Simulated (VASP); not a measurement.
# ScCu (Pm-3m) in VASP: further runs, part 2 of 2

VASP 6.6.1.

### Step 4. Single point, r2SCAN

This run uses another cell than the first one, of 18.03 Å³/atom, 1.039 times its volume.

The input, POSCAR:

```
ScCu
1.0
    3.3037918000      0.0000000000      0.0000000000
    0.0000000000      3.3037918000      0.0000000000
    0.0000000000      0.0000000000      3.3037918000
Sc Cu
1 1
Direct
    0.5000000000      0.5000000000      0.5000000000
    0.0000000000      0.0000000000      0.0000000000
```

The input, INCAR.step1:

```
SYSTEM = ScCu
PREC = Accurate ; ENCUT = 520
ISMEAR = -1 ; SIGMA = 0.1
LREAL = .False. ; LASPH = .True.
NELM = 60 ; NBANDS = 18
GGA = PE ; ALGO = Normal
EDIFF = 1E-4 ; LWAVE = .True.
LCHARG = .False.
```

The input, INCAR.step2:

```
SYSTEM = ScCu
PREC = Accurate ; ENCUT = 520
EDIFF = 1E-7 ; ISMEAR = -1
SIGMA = 0.1 ; LREAL = .False.
LASPH = .True. ; NELM = 60
ALGO = Normal ; ISIF = 2
LWAVE = .False. ; LCHARG = .False.
METAGGA = R2SCAN ; LMIXTAU = .True.
NBANDS = 18 ; ISTART = 1
```

The input, KPOINTS:

```
Automatic mesh
0
Gamma
  10 10 10
  0 0 0
```

Potentials or basis: VASP PAW PBE potentials, release 64 (Sc_sv, Cu).

On the command line:

```sh
cat potpaw_PBE.64/Sc_sv/POTCAR potpaw_PBE.64/Cu/POTCAR > POTCAR
cp INCAR.step1 INCAR
mpirun -np 1 vasp_std > vasp.out
cp INCAR.step2 INCAR
mpirun -np 1 vasp_std > vasp.out
```

OUTCAR:

```text
SYSTEM = ScCu
   PREC = Accurate
   ENCUT = 520
   EDIFF = 1E-7
   ISMEAR = -1
   LREAL = .False.
   LASPH = .True.
   NELM = 60
   ISIF = 2
   METAGGA = R2SCAN
   ISTART = 1

 ion  position               nearest neighbor table
   1  0.500  0.500  0.500-   2 2.86   2 2.86   2 2.86   2 2.86   2 2.86   2 2.86   2 2.86   2 2.86

   2  0.000  0.000  0.000-   1 2.86   1 2.86   1 2.86   1 2.86   1 2.86   1 2.86   1 2.86   1 2.86

  LATTYP: Found a simple cubic cell.
 ALAT       =     3.3037918000

  Lattice vectors:

 A1 = (   3.3037918000,   0.0000000000,   0.0000000000)
 A2 = (   0.0000000000,   3.3037918000,   0.0000000000)
 A3 = (   0.0000000000,   0.0000000000,   3.3037918000)

Analysis of symmetry for initial positions (statically):
=====================================================================
 Subroutine PRICEL returns:
 Original cell was already a primitive cell.

 Routine SETGRP: Setting up the symmetry group for a
 simple cubic supercell.

 Subroutine GETGRP returns: Found 48 space group operations
 (whereof 48 operations were pure point group operations)
 out of a pool of 48 trial point group operations.

The static configuration has the point symmetry O_h .

Analysis of symmetry for dynamics (positions and initial velocities):
=====================================================================
 Subroutine PRICEL returns:
 Original cell was already a primitive cell.

 Routine SETGRP: Setting up the symmetry group for a
 simple cubic supercell.

 Subroutine GETGRP returns: Found 48 space group operations
 (whereof 48 operations were pure point group operations)
 out of a pool of 48 trial point group operations.

The dynamic configuration has the point symmetry O_h .

 Subroutine INISYM returns: Found 48 space group operations
 (whereof 48 operations are pure point group operations),
 and found     1 'primitive' translations

----------------------------------------------------------------------------------------

                                     Primitive cell

  volume of cell :      36.0610

  direct lattice vectors                    reciprocal lattice vectors
     3.303791800  0.000000000  0.000000000     0.302682512  0.000000000  0.000000000
     0.000000000  3.303791800  0.000000000     0.000000000  0.302682512  0.000000000
     0.000000000  0.000000000  3.303791800     0.000000000  0.000000000  0.302682512

  length of vectors
     3.303791800  3.303791800  3.303791800     0.302682512  0.302682512  0.302682512

  position of ions in fractional coordinates (direct lattice)
     0.500000000  0.500000000  0.500000000
     0.000000000  0.000000000  0.000000000

  ion indices of the primitive-cell ions
   primitive index   ion index
                 1           1
                 2           2

----------------------------------------------------------------------------------------

 KPOINTS: Automatic mesh

Automatic generation of k-mesh.
 Grid dimensions read from file:
 generate k-points for:   10   10   10

 Generating k-lattice:

  Cartesian coordinates                     Fractional coordinates (reciprocal lattice)
     0.030268251  0.000000000  0.000000000     0.100000000  0.000000000  0.000000000
     0.000000000  0.030268251  0.000000000     0.000000000  0.100000000  0.000000000
     0.000000000  0.000000000  0.030268251     0.000000000  0.000000000  0.100000000

  Length of vectors
     0.030268251  0.030268251  0.030268251

  Shift w.r.t. Gamma in fractional coordinates (k-lattice)
     0.000000000  0.000000000  0.000000000

 Subroutine IBZKPT returns following result:
 ===========================================

 Found     56 irreducible k-points:

 Following reciprocal coordinates:
            Coordinates               Weight
  0.000000  0.000000  0.000000      1.000000
  0.100000  0.000000  0.000000      6.000000
  0.200000  0.000000  0.000000      6.000000
  0.300000  0.000000  0.000000      6.000000
  0.400000  0.000000  0.000000      6.000000
  0.500000  0.000000  0.000000      3.000000
[... 16 lines left out ...]
  0.200000  0.100000  0.100000     24.000000
  0.300000  0.100000  0.100000     24.000000
 [... further k-points ...]
   k-points           NKPTS =     56   k-points in BZ     NKDIM =     56   number of bands    NBANDS=     18
   number of dos      NEDOS =    301   number of ions     NIONS =      2
   total plane-waves  NPLWV =  21952
   dimension x,y,z NGX =    28 NGY =   28 NGZ =   28
   dimension x,y,z NGXF=    56 NGYF=   56 NGZF=   56
   ions per type =               1   1
   NGX,Y,Z   is equivalent  to a cutoff of  14.09, 14.09, 14.09 a.u.
   NGXF,Y,Z  is equivalent  to a cutoff of  28.18, 28.18, 28.18 a.u.
 SYSTEM =  ScCu
   PREC   = accura    normal or accurate (medium, high low for compatibility)
   ISTART =      1    job   : 0-new  1-cont  2-samecut
   ICHARG =      0    charge: 1-file 2-atom 10-const
   ISPIN  =      1    spin polarized calculation?
   LNONCOLLINEAR =      F non collinear calculations
   LSORBIT =      F    spin-orbit coupling
   LASPH  =      T    aspherical Exc in radial PAW
   ENCUT  =  520.0 eV  38.22 Ry    6.18 a.u.   6.14  6.14  6.14*2*pi/ulx,y,z
   NELM   =     60;   NELMIN=  2; NELMDL=  0     # of ELM steps
   EDIFF  = 0.1E-06   stopping-criterion for ELM
   LREAL  =      F    real-space projection
   EDIFFG = 0.1E-05   stopping-criterion for IOM
   NSW    =      0    number of steps for IOM
   IBRION =     -1    ionic relax: 0-MD 1-quasi-New 2-CG
   NFREE  =      0    steps in history (QN), initial steepest desc. (CG)
   ISIF   =      2    stress and relaxation
   ISYM   =      2    0-nonsym 1-usesym 2-fastsym
   POTIM  = 0.5000    time-step for ionic-motion
   TEBEG  =    0.0;   TEEND  =   0.0 temperature during run
   PSTRESS=    0.0 pullay stress
   NELECT =      22.0000    total number of electrons
   NUPDOWN=      -1.0000    fix difference up-down
   EMIN   =  10.00;   EMAX   =-10.00  energy-range for DOS
   EFERMI =   0.00;   METHOD = LEGACY
   ISMEAR =    -1;   SIGMA  =   0.10  broadening in eV -4-tet -1-fermi 0-gaus
   EFERMI_NEDOS =   21; number of points for ismear=-14 and -15
   IALGO  =     38    algorithm
   IMIX   =      4    mixing-type and parameters
     AMIX     =   0.40;   BMIX     =  1.00
     AMIX_MAG =   1.60;   BMIX_MAG =  1.00
  volume/ion in A,a.u.               =      18.03       121.68
  Fermi-wavevector in a.u.,A,eV,Ry     =   1.388470  2.623827 26.229964  1.927848
  Thomas-Fermi vector in A             =   2.512593
   LORBIT       =      0    0 simple, 1 ext, 2 COOP (PROOUT), +10 PAW based schemes
   METAGGA = R2SCAN    functional components
   LHFCALC =     F    Hartree Fock is set to
   AEXX    =    0.0000 exact exchange contribution
   IVDW    =     0    specifies the selected vdW correction
   LEPSILON=     F    determine dielectric tensor
   LRPA    =     F    only Hartree local field effects (RPA)
 non-spin polarized calculation
  energy-cutoff  :      520.00
  volume of cell :       36.06
 maximum number of plane-waves:       996
 NGX is ok and might be reduce to    28
   NGX = 13   NGY = 13   NGZ = 13

 number of electron      21.9999995 magnetization

 Free energy of the ion-electron system (eV)
  ---------------------------------------------------
  ext. energy  EPLUGINS =         0.00000000
  ---------------------------------------------------
  free energy    TOTEN  =       -22.73100351 eV

  energy without entropy =      -22.68144747  energy(sigma->0) =      -22.70622549

 E-fermi :   5.1109     XC(G=0): -11.7583

 val. band max:        5.0976238778   @ k =   0.4000   0.4000   0.1000
 cond. band min:       5.1119891824   @ k =   0.3000   0.3000   0.3000
 fundamental gap:      0.0143653046
 Fermi energy:         5.1108886955

 k-point     1 :       0.0000    0.0000    0.0000
  band No.  band energies     occupation
      1     -46.8447      2.00000
      2     -24.3924      2.00000
      3     -24.3924      2.00000
      4     -24.3924      2.00000
      5      -2.1863      2.00000
      6       1.3072      2.00000
[... 10 lines left out ...]
     17      11.9861      0.00000
     18      11.9861      0.00000

 k-point     2 :       0.1000    0.0000    0.0000
  band No.  band energies     occupation
      1     -46.8430      2.00000
      2     -24.4120      2.00000
      3     -24.3908      2.00000
      4     -24.3908      2.00000
      5      -2.0223      2.00000
      6       1.3410      2.00000
[... 10 lines left out ...]
     17      12.4027      0.00000
     18      12.4027      0.00000
[... 442 lines left out ...]
 k-point    24 :       0.3000    0.1000    0.1000
  band No.  band energies     occupation
      1     -46.8297      2.00000
      2     -24.5203      2.00000
      3     -24.3988      2.00000
      4     -24.3972      2.00000
      5      -0.5262      2.00000
      6       1.5909      2.00000
[... 10 lines left out ...]
     17      13.7149      0.00000
     18      13.8525      0.00000

 [... further k-points ...]
[... 5 lines left out ...]
  --------------------------------------------------------------------------------------
  -------------------------------------------------------------------------------------
  Total       -1.0489830     -1.0489830     -1.0489830     -0.0000000     -0.0000000      0.0000000
  in kB      -46.6059140    -46.6059140    -46.6059140     -0.0000000     -0.0000000      0.0000000
  external PRESSURE =     -46.6059140 kB  Pullay stress =       0.0000000 kB

 VOLUME and BASIS-vectors are now :
 -----------------------------------------------------------------------------
  energy-cutoff  :      520.00
  volume of cell :       36.06
      direct lattice vectors                 reciprocal lattice vectors
     3.303791800  0.000000000  0.000000000     0.302682512  0.000000000  0.000000000
     0.000000000  3.303791800  0.000000000     0.000000000  0.302682512  0.000000000
     0.000000000  0.000000000  3.303791800     0.000000000  0.000000000  0.302682512

 POSITION                                       TOTAL-FORCE (eV/Angst)
 -----------------------------------------------------------------------------------
      1.65190      1.65190      1.65190         0.000000      0.000000      0.000000
      0.00000      0.00000      0.00000         0.000000      0.000000      0.000000
 -----------------------------------------------------------------------------------
    total drift:                               -0.000000      0.000000      0.000000

  FREE ENERGIE OF THE ION-ELECTRON SYSTEM (eV)
  ---------------------------------------------------
  free  energy   TOTEN  =       -22.7310035072 eV

  energy  without entropy=      -22.6814474651  energy(sigma->0) =      -22.70622549
```

It took 62 s on 1 thread of Intel Xeon 6975P-C (Granite Rapids), shared host; peak memory 0.19 GiB.

What came out:

| Property | Result |
| --- | --- |
| Free energy | -22.7310 eV |
| Pressure | -4.7 GPa |
| Band gap on the k mesh | none (metal or under the smearing width) |

Caveat: the PAW data sets were made with another functional, which shifts forces and pressure a little.

### Step 5. The runs side by side

```csv
cell,gap on the mesh (eV),pressure (GPa)
"Pm-3m, 17.35 Å³/atom",none,-1.5
"Pm-3m, 17.69 Å³/atom",none,-3.2
"Pm-3m, 18.03 Å³/atom",none,-4.7
```

Alike in all rows: task single point; level r2SCAN; potentials or basis VASP PAW PBE potentials, release 64 (Sc_sv, Cu); no spin polarisation; k mesh 10 × 10 × 10; cutoff (eV) 520; smearing fermi-dirac 0.1 eV.

Every run on the cell as given and a fine mesh finds a metal.

Caveats: the PAW data sets were made with another functional, which shifts forces and pressure a little.

Total energies depend on the potentials used, so only differences within one code and one set of settings carry meaning.
